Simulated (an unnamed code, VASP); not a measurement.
# TiSi2 (Zhiqinite): VASP beside the unnamed code, part 2 of 2

Aim: how closely do two programs agree when they are given the same cell, functional and k mesh? Of the first pair: The structure shown is the start of the unnamed-code relaxation below; VASP solves that cell, so the two are compared at the walk's first step.

VASP 6.6.1 and the unnamed code.

So far. Step 3 (VASP: single point, PBEsol, start cell, pair 1): The run ends at a pressure of 19.91 GPa, with forces up to 0.012 eV/Å.

## 6. VASP: single point, PBEsol, cell relaxed in part, pair 2

Level of this step: PBEsol; plane waves and PAW (Si, Ti_sv) (VASP).

The same cell, functional, mesh and smearing now go to VASP, with its own data sets.

Input file INCAR:

```
SYSTEM = TiSi2
PREC = Accurate
ENCUT = 500
EDIFF = 1E-06
NELM = 120
ISMEAR = 1
SIGMA = 0.2
LREAL = .FALSE.
ALGO = Normal
GGA = PS
NBANDS = 26
LASPH = .TRUE.
LORBIT = 11
LWAVE = .FALSE.
LCHARG = .FALSE.
ISIF = 2
GGA_COMPAT = .FALSE.
KPAR = 2
```

Input file POSCAR:

```
TiSi2
1.0
    0.0000000000      3.9245221520      4.1320478308
    2.2953825074      0.0000000000      4.1320478308
    2.2953825074      3.9245221520      0.0000000000
Si Ti
4 2
Direct
    0.0857440610      0.4142559390      0.0857440610
    0.4142559390      0.0857440610      0.4142559390
    0.1642559390      0.8357440610      0.1642559390
    0.8357440610      0.1642559390      0.8357440610
    0.7500000000      0.7500000000      0.7500000000
    0.5000000000      0.5000000000      0.5000000000
```

Input file KPOINTS:

```
Automatic mesh
0
Gamma
12 12 12
0 0 0
```

PAW data sets: Si and Ti_sv (PBE family, release 64).

Started as:

```
$ mpirun -np 2 vasp_std
```

Numbers of over 12 decimals in the logs are rounded to 6 here.

The log of the run:

```text
[banner, memory and clock lines left out]
running    2 mpi-ranks, on    1 nodes
[...]
[... a notice as in an earlier step ...]

 LDA part: xc-table for (Slater+PW92), standard interpolation
 POSCAR, INCAR and KPOINTS ok, starting setup
[...]
entering main loop
       N       E                     dE             d eps       ncg     rms          rms(c)
DAV:   1     0.389890349200E+03    0.38989E+03   -0.18880E+04 14568   0.163E+03
DAV:   2     0.228896204068E+01   -0.38760E+03   -0.38098E+03 14582   0.470E+02
DAV:   3    -0.432788885288E+02   -0.45568E+02   -0.44713E+02 25842   0.133E+02
DAV:   4    -0.462626113163E+02   -0.29837E+01   -0.29738E+01 19792   0.320E+01
[...]
DAV:  12    -0.432010114170E+02    0.93872E-05   -0.48141E-04 20142   0.190E-01    0.246E-02
DAV:  13    -0.432010074387E+02    0.39783E-05   -0.40181E-05 19318   0.620E-02    0.128E-02
DAV:  14    -0.432010065686E+02    0.87010E-06   -0.31817E-06 17816   0.153E-02
   1 F= -.43201007E+02 E0= -.43201175E+02  d E =0.506611E-03
```

Parts of OUTCAR (step 6):

```text
  Total        9.3384214      9.3284262      9.3785034      0.0000000      0.0000000      0.0000000
  in kB      200.9772324    200.7621199    201.8398582      0.0000000      0.0000000      0.0000000
  external PRESSURE =     201.1930702 kB  Pullay stress =       0.0000000 kB

 POSITION                                       TOTAL-FORCE (eV/Angst)
 -----------------------------------------------------------------------------------
      1.14769      0.67301      2.06602         0.000000     -0.002201      0.000000
      1.14769      3.25151      2.06602         0.000000      0.002201      0.000000
      2.29538      1.28925      4.13205        -0.000000      0.002201     -0.000000
      2.29538      6.55979      4.13205        -0.000000     -0.002201     -0.000000
      3.44307      5.88678      6.19807         0.000000      0.000000     -0.000000
      2.29538      3.92452      4.13205        -0.000000     -0.000000      0.000000
 -----------------------------------------------------------------------------------
    total drift:                               -0.000000     -0.000000      0.000000

  FREE ENERGIE OF THE ION-ELECTRON SYSTEM (eV)
  ---------------------------------------------------
  free  energy   TOTEN  =       -43.2010065686 eV

  energy  without entropy=      -43.2015131796  energy(sigma->0) =      -43.20117544

[... 1 part as in an earlier step ...]

[... 2 further parts left out ...]
[key lines of the parts left out:]
E-fermi :  11.6048
```

The run ends at a pressure of 20.12 GPa, with forces up to 0.0022 eV/Å.

## 7. Differences

What differs besides the data sets and the points named for the pairs above, as far as they apply: the cutoff is 420 eV in the unnamed code and 500 eV in VASP; the unnamed code's pressure holds a Pulay correction, VASP's none. Total energies have different zeros and are not compared.

Compared:

```
      quantity  unnamed  VASP  difference
pressure (GPa)   19.99  20.12       -0.13
```

## 8. The unnamed code: relaxation, PBEsol

This run makes the geometry at which the two programs are then compared. The cell compared in this pair holds 76.10 Å³, against 74.45 Å³ for the pair before.

The structure compared here is the end of the unnamed-code relaxation.

Input file input.yaml:

```yaml
crystal:
  lattice:
    - [0.0, 3.9620230606, 4.1515829472]
    - [2.3132458519, 0.0, 4.1515829472]
    - [2.3132458519, 3.9620230606, 0.0]
  atoms:
    - { symbol: Si, position: [0.0859436204, 0.4140563796, 0.0859436204] }
    - { symbol: Si, position: [0.4140563796, 0.0859436204, 0.4140563796] }
    - { symbol: Si, position: [0.1640563796, 0.8359436204, 0.1640563796] }
    - { symbol: Si, position: [0.8359436204, 0.1640563796, 0.8359436204] }
    - { symbol: Ti, position: [0.75, 0.75, 0.75] }
    - { symbol: Ti, position: [0.5, 0.5, 0.5] }
kpoints:
  mp_grid: { grid: [12, 12, 12] }
hamiltonian:
  xc: pbesol
  pseudopotentials: { kind: paw, paw: { folder: soft_1 }, xc_functional: pbe }
scf:
  occupations: { method: methfessel_paxton, width: 0.2 }
output:
  forces: true
  stress: true
  eigenvalues: true
relax:
  adjacent_minimum: "off"
  f_tol: 0.001
  max_steps: 60
  cell: { stress_tol: 0.01, fix: [volume] }
```

Started as:

```
$ dft run input.yaml --threads 4 --pin off --max-ram 16384MiB --backend cpu --events-out ev --progress --plain --runs-dir out
```

The log of the run:

```text
[...]
Crystal: 6 atoms, lattice volume = 76.100 Å³
Basis set: ecut = 420 eV, 1491 PW (Γ), exchange–correlation on 80×64×64 points (8 copies of the dense FFT grid, shifted against one another)
Bands: 26, of which v1, the nominal top of the filled ones, is band 20 counted from 1 (19 counted from 0)
Symmetry: 8 space group operations
[...]
k-points: 280 of 1728
[...]
- [-2.549483739261339e-19, 3.957642, 4.157075]
    - [2.312747, 0, 4.157075]
    - [2.312747, 3.957642, -1.4205624118169789e-19]
  atoms:
    - { symbol: Si, position: [0.085842, 0.414158, 0.085842] }
    - { symbol: Si, position: [0.414158, 0.085842, 0.414158] }
    - { symbol: Si, position: [0.164158, 0.835842, 0.164158] }
    - { symbol: Si, position: [0.835842, 0.164158, 0.835842] }
    - { symbol: Ti, position: [0.750000, 0.750000, 0.750000] }
    - { symbol: Ti, position: [0.500000, 0.5, 0.5] }
[key lines of the parts left out:]
SCF converged after 4 iterations
Free energy (F): -7437.512186 eV
Fermi energy:    13.969770 eV
P = ⅓ Tr σ = 15.1000 GPa (151.000 kbar)
```

Elapsed: 18 s, on 4 threads of AMD EPYC 9R45 (Zen 5), shared host; peak memory 0.78 GiB.

## 9. VASP: single point, PBEsol, cell relaxed in part, pair 3

The same cell, functional, mesh and smearing now go to VASP, with its own data sets.

INCAR is that of step 6.

Input file POSCAR:

```
TiSi2
1.0
    0.0000000000      3.9576420154      4.1570751934
    2.3127469791      0.0000000000      4.1570751934
    2.3127469791      3.9576420154      0.0000000000
Si Ti
4 2
Direct
    0.0858420391      0.4141579609      0.0858420391
    0.4141579609      0.0858420391      0.4141579609
    0.1641579609      0.8358420391      0.1641579609
    0.8358420391      0.1641579609      0.8358420391
    0.7500000000      0.7500000000      0.7500000000
    0.5000000000      0.5000000000      0.5000000000
```

KPOINTS is that of step 6.

Started as:

```
$ mpirun -np 2 vasp_std
```

The log of the run:

```text
[... set-up lines as in an earlier step ...]
 entering main loop
       N       E                     dE             d eps       ncg     rms          rms(c)
DAV:   1     0.390039967985E+03    0.39004E+03   -0.18814E+04 14560   0.162E+03
DAV:   2     0.260371346453E+01   -0.38744E+03   -0.38090E+03 14574   0.468E+02
DAV:   3    -0.434837364927E+02   -0.46087E+02   -0.45135E+02 25746   0.132E+02
DAV:   4    -0.465265515877E+02   -0.30428E+01   -0.30317E+01 19820   0.322E+01
[...]
DAV:  12    -0.433834294324E+02    0.11658E-04   -0.49482E-04 20242   0.189E-01    0.229E-02
DAV:  13    -0.433834252370E+02    0.41954E-05   -0.40542E-05 19512   0.610E-02    0.123E-02
DAV:  14    -0.433834244299E+02    0.80712E-06   -0.29078E-06 17624   0.146E-02
   1 F= -.43383424E+02 E0= -.43383523E+02  d E =0.295697E-03
```

Parts of OUTCAR (step 9):

```text
  Total        7.2237097      7.2148379      7.2677069      0.0000000      0.0000000      0.0000000
  in kB      152.0856919    151.8989082    153.0119952      0.0000000      0.0000000      0.0000000
  external PRESSURE =     152.3321984 kB  Pullay stress =       0.0000000 kB

 POSITION                                       TOTAL-FORCE (eV/Angst)
 -----------------------------------------------------------------------------------
      1.15637      0.67946      2.07854         0.000000     -0.001783      0.000000
      1.15637      3.27818      2.07854         0.000000      0.001783      0.000000
      2.31275      1.29936      4.15708        -0.000000      0.001783     -0.000000
      2.31275      6.61593      4.15708        -0.000000     -0.001783     -0.000000
      3.46912      5.93646      6.23561         0.000000      0.000000      0.000000
      2.31275      3.95764      4.15708        -0.000000     -0.000000     -0.000000
 -----------------------------------------------------------------------------------
    total drift:                               -0.000000     -0.000000      0.000000

  FREE ENERGIE OF THE ION-ELECTRON SYSTEM (eV)
  ---------------------------------------------------
  free  energy   TOTEN  =       -43.3834244299 eV

  energy  without entropy=      -43.3837201265  energy(sigma->0) =      -43.38352300

[... 1 part as in an earlier step ...]

[... 2 further parts left out ...]
[key lines of the parts left out:]
E-fermi :  11.3196
```

The run ends at a pressure of 15.23 GPa, with forces up to 0.0018 eV/Å.

## 10. Comparison

Compared:

```
      quantity  unnamed  VASP  difference
pressure (GPa)   15.10  15.23       -0.13
```

## 11. Results

```
r.m.s. force difference (single point, PBEsol, start cell, pair 1)          : 0.33 meV/Å
difference in pressure (single point, PBEsol, cell relaxed in part, pair 2) : -0.13 GPa
difference in pressure (single point, PBEsol, cell relaxed in part, pair 3) : -0.13 GPa
```

**Reading.** The difference in pressure is -0.13 GPa (single point, PBEsol, cell relaxed in part, pair 3), within the 1 GPa picked in this series as the mark of a large difference. 1 further pair of this series is not shown here. How closely two codes agree says nothing of how well the functional describes the real material.

[Lines on the potential files, build, host, timing and source positions are cut from VASP's logs without a mark.]

[Logs are printed without paths, hosts, clocks, repeated set-up lines and the standing remarks that a program may print on its own settings, such as how far it seeks lower states.]

[Hosts, paths, dates, database ids (printed as entryN), source tags and the programs' standing remarks are cut or masked in the printed files.]

[VASP runs that did not converge can be left out without a line of their own.]
